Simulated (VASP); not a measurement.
# K2MgH4 (I4/mmm) in VASP: relaxation of the atoms with r2SCAN

Aim: the relaxation of the atoms of K2MgH4 with r2SCAN.

All numbers are computed with VASP 6.6.1; they aren't measurements. Logs are shortened: lines on timing, memory, paths and dates and some standing lists are left out, and cuts for length are marked.

## 1. The cell of the first run

Symmetry: I4/mmm, No. 139, tetragonal system. Conventional cell: a = 4.089 Å, b = 4.089 Å, c = 13.800 Å, α = 90.00°, β = 90.00°, γ = 90.00°. K (site symmetry 4mm) has 9 H at 2.85 to 2.89 Å and 4 Mg at 3.51 Å within 3.8 Å. Mg (site symmetry 4/mmm) has 6 H at 2.04 Å within 2.7 Å. H (site symmetry 4mm) has 1 Mg at 2.04 Å within 2.7 Å. Within 2.7 Å of H (site symmetry mmm) lie 2 Mg at 2.04 Å.

## 2. Relaxation of the atoms, r2SCAN

POSCAR

```
K2MgH4
1.0
   -2.0447255200      2.0447255200      6.8999971200
    2.0447255200     -2.0447255200      6.8999971200
    2.0447255200      2.0447255200     -6.8999971200
K Mg H
2 1 4
Direct
    0.3559419500      0.3559419500      0.0000000000
    0.6440580500      0.6440580500      0.0000000000
    0.0000000000      0.0000000000      0.0000000000
    0.1478741400      0.1478741400      0.0000000000
    0.8521258600      0.8521258600      0.0000000000
    0.5000000000      0.0000000000      0.5000000000
    0.0000000000      0.5000000000      0.5000000000
```

INCAR.step1

```
PREC = Accurate ; ENCUT = 580
ISMEAR = -1 ; SIGMA = 0.02
LREAL = False ; LASPH = True
NELM = 120 ; GGA = PE
ALGO = Normal ; EDIFF = 1E-5
LWAVE = True ; LCHARG = False
GGA_COMPAT = False ; IBRION = 2
EDIFFG = -0.01 ; NELMIN = 4
NSW = 100 ; KPAR = 4
```

INCAR.step2

```
PREC = Accurate ; ENCUT = 580
EDIFF = 1E-7 ; ISMEAR = -1
SIGMA = 0.02 ; LREAL = False
LASPH = True ; NELM = 120
ALGO = Normal ; ISIF = 2
LWAVE = False ; LCHARG = False
METAGGA = R2SCAN ; LMIXTAU = True
IBRION = 2 ; NSW = 50
EDIFFG = -0.01 ; ISTART = 1
GGA_COMPAT = False ; NELMIN = 4
KPAR = 4
```

KPOINTS

```
Automatic mesh
0
Gamma
  8 8 8
```

Potentials or basis: VASP PAW PBE potentials, release 64 (K_sv, Mg, H).

Run with:

```console
> cat potpaw_PBE.64/K_sv/POTCAR potpaw_PBE.64/Mg/POTCAR potpaw_PBE.64/H/POTCAR > POTCAR
> cp INCAR.step1 INCAR
> mpirun -np 4 vasp_std > vasp.out
> cp INCAR.step2 INCAR
> mpirun -np 4 vasp_std > vasp.out
```

OUTCAR:

```text
PREC = Accurate
   ENCUT = 580
   EDIFF = 1E-7
   ISMEAR = -1
   LREAL = False
   LASPH = True
   NELM = 120
   ISIF = 2
   METAGGA = R2SCAN
   IBRION = 2
   NSW = 50
   EDIFFG = -0.01
   ISTART = 1
   NELMIN = 4

 ion  position               nearest neighbor table
   1  0.356  0.356  0.000-   3 3.51   3 3.51   3 3.51   3 3.51
   2  0.644  0.644  0.000-   3 3.51   3 3.51   3 3.51   3 3.51
   3  0.000  0.000  0.000-   4 2.04   5 2.04   6 2.04   7 2.04   7 2.04   6 2.04   2 3.51   1 3.51
                             2 3.51   1 3.51   2 3.51   1 3.51   2 3.51   1 3.51
   4  0.148  0.148  0.000-   3 2.04
   5  0.852  0.852  0.000-   3 2.04
   6  0.500  0.000  0.500-   3 2.04   3 2.04
   7  0.000  0.500  0.500-   3 2.04   3 2.04

  LATTYP: Found a body centered tetragonal cell.
 ALAT       =     4.0894510400
 C/A-ratio  =     3.3745346515

  Lattice vectors:

 A1 = (  -2.0447255200,   2.0447255200,   6.8999971200)
 A2 = (   2.0447255200,  -2.0447255200,   6.8999971200)
 A3 = (   2.0447255200,   2.0447255200,  -6.8999971200)

Analysis of symmetry for initial positions (statically):
=====================================================================
 Subroutine PRICEL returns:
 Original cell was already a primitive cell.

 Routine SETGRP: Setting up the symmetry group for a
 body centered tetragonal supercell.

 Subroutine GETGRP returns: Found 16 space group operations
 (whereof 16 operations were pure point group operations)
 out of a pool of 16 trial point group operations.

The static configuration has the point symmetry D_4h.

Analysis of symmetry for dynamics (positions and initial velocities):
=====================================================================
 Subroutine PRICEL returns:
 Original cell was already a primitive cell.

 Routine SETGRP: Setting up the symmetry group for a
 body centered tetragonal supercell.

 Subroutine GETGRP returns: Found 16 space group operations
 (whereof 16 operations were pure point group operations)
 out of a pool of 16 trial point group operations.

The dynamic configuration has the point symmetry D_4h.

 Subroutine INISYM returns: Found 16 space group operations
 (whereof 16 operations are pure point group operations),
 and found     1 'primitive' translations

----------------------------------------------------------------------------------------

[... 110 lines left out ...]
   POTIM  = 0.5000    time-step for ionic-motion
   TEBEG  =    0.0;   TEEND  =   0.0 temperature during run
   PSTRESS=    0.0 pullay stress
   NELECT =      24.0000    total number of electrons
   NUPDOWN=      -1.0000    fix difference up-down
   EMIN   =  10.00;   EMAX   =-10.00  energy-range for DOS
   EFERMI =   0.00;   METHOD = LEGACY
   ISMEAR =    -1;   SIGMA  =   0.02  broadening in eV -4-tet -1-fermi 0-gaus
   EFERMI_NEDOS =   21; number of points for ismear=-14 and -15
   IALGO  =     38    algorithm
   IMIX   =      4    mixing-type and parameters
     AMIX     =   0.40;   BMIX     =  1.00
     AMIX_MAG =   1.60;   BMIX_MAG =  1.00
  volume/ion in A,a.u.               =      16.48       111.24
  Fermi-wavevector in a.u.,A,eV,Ry     =   0.969957  1.832952 12.800574  0.940816
  Thomas-Fermi vector in A             =   2.100052
   LORBIT       =      0    0 simple, 1 ext, 2 COOP (PROOUT), +10 PAW based schemes
   METAGGA = R2SCAN    functional components
   LHFCALC =     F    Hartree Fock is set to
   AEXX    =    0.0000 exact exchange contribution
   IVDW    =     0    specifies the selected vdW correction
   LEPSILON=     F    determine dielectric tensor
   LRPA    =     F    only Hartree local field effects (RPA)
 conjugate gradient relaxation of ions
 non-spin polarized calculation
  energy-cutoff  :      580.00
  volume of cell :      115.39
 maximum number of plane-waves:      3704
   NGX = 29   NGY = 29   NGZ = 29

--------------------------------------- Ionic step        1  -------------------------------------------

 number of electron      23.9999999 magnetization

 Free energy of the ion-electron system (eV)
  ---------------------------------------------------
  ext. energy  EPLUGINS =         0.00000000
  ---------------------------------------------------
  free energy    TOTEN  =       -32.43076103 eV

  energy without entropy =      -32.43076103  energy(sigma->0) =      -32.43076103

------------------------ aborting loop because EDIFF is reached ----------------------------------------

  FORCE on cell =-STRESS in cart. coord.  units (eV):
  Direction    XX          YY          ZZ          XY          YZ          ZX
  --------------------------------------------------------------------------------------
  -------------------------------------------------------------------------------------
  Total       -1.0992987     -1.0992987     -1.1444443      0.0000000      0.0000000      0.0000000
  in kB      -15.2632618    -15.2632618    -15.8900877      0.0000000      0.0000000      0.0000000
  external PRESSURE =     -15.4722038 kB  Pullay stress =       0.0000000 kB
[... 233 lines left out ...]
--------------------------------------- Ionic step        7  -------------------------------------------

 number of electron      24.0000001 magnetization

 Free energy of the ion-electron system (eV)
  ---------------------------------------------------
  ext. energy  EPLUGINS =         0.00000000
  ---------------------------------------------------
  free energy    TOTEN  =       -32.43581851 eV

  energy without entropy =      -32.43581851  energy(sigma->0) =      -32.43581851

 E-fermi :  -0.7509     XC(G=0):  -8.0184

 val. band max:       -1.2774206655   @ k =   0.0000   0.0000   0.0000
 cond. band min:       2.6588056455   @ k =  -0.2500   0.2500   0.0000
 fundamental gap:      3.9362263110
 Fermi energy:        -0.7508766265

 k-point     1 :       0.0000    0.0000    0.0000
  band No.  band energies     occupation
      1     -31.5328      2.00000
      2     -31.5117      2.00000
      3     -14.4245      2.00000
      4     -14.2057      2.00000
      5     -14.2057      2.00000
      6     -14.1851      2.00000
[... 433 lines left out ...]
      3     -14.3677      2.00000
      4     -14.3629      2.00000
      5     -14.3003      2.00000
      6     -14.2478      2.00000
[... 8 lines left out ...]
     15       4.6513      0.00000
     16       5.0275      0.00000

 [... further k-points ...]

------------------------ aborting loop because EDIFF is reached ----------------------------------------

  FORCE on cell =-STRESS in cart. coord.  units (eV):
  Direction    XX          YY          ZZ          XY          YZ          ZX
  --------------------------------------------------------------------------------------
  -------------------------------------------------------------------------------------
  Total       -1.0067960     -1.0067960     -0.8236113      0.0000000      0.0000000     -0.0000000
  in kB      -13.9789037    -13.9789037    -11.4354673      0.0000000      0.0000000     -0.0000000
  external PRESSURE =     -13.1310916 kB  Pullay stress =       0.0000000 kB
[... 22 lines left out ...]
  FREE ENERGIE OF THE ION-ELECTRON SYSTEM (eV)
  ---------------------------------------------------
  free  energy   TOTEN  =       -32.4358185094 eV

  energy  without entropy=      -32.4358185094  energy(sigma->0) =      -32.43581851

 reached required accuracy - stopping structural energy minimisation
```

Wall time 58 min (4 MPI ranks of AMD EPYC 7R13 (Zen 3), shared host); peak memory 0.68 GiB.

Results:

| Item | Value |
| --- | --- |
| Free energy | -32.4358 eV |
| Energy gained by relaxing | 0.7 meV/atom |
| Ionic steps | 7 |
| Pressure after relaxing | -1.3 GPa |
| Band gap on the k mesh | 3.94 eV (least direct gap 4.31 eV) |

Step by step:
| step | energy change (eV) | largest force (eV/Å) | pressure (GPa) |
| --- | --- | --- | --- |
| 1 | 0.0000 | 0.0934 | -1.55 |
| 2 | -0.0012 | 0.0802 | -1.52 |
| 3 | -0.0037 | 0.0408 | -1.44 |
| 4 | -0.0046 | 0.0437 | -1.25 |
| 5 | -0.0049 | 0.0185 | -1.32 |
| 6 | -0.0050 | 0.0102 | -1.32 |
| 7 | -0.0051 | 0.0014 | -1.31 |

Final structure:
```
CELL_PARAMETERS angstrom
-2.04473 2.04473 6.90000
2.04473 -2.04473 6.90000
2.04473 2.04473 -6.90000
ATOMIC_POSITIONS crystal
K 0.35807 0.35807 0.00000
K 0.64193 0.64193 0.00000
Mg 0.00000 0.00000 0.00000
H 0.14548 0.14548 0.00000
H 0.85452 0.85452 0.00000
H 0.50000 0.00000 0.50000
H 0.00000 0.50000 0.50000
```

Caveat: the PAW data sets were made with another functional, which shifts forces and pressure a little. A k mesh can miss the band edges.
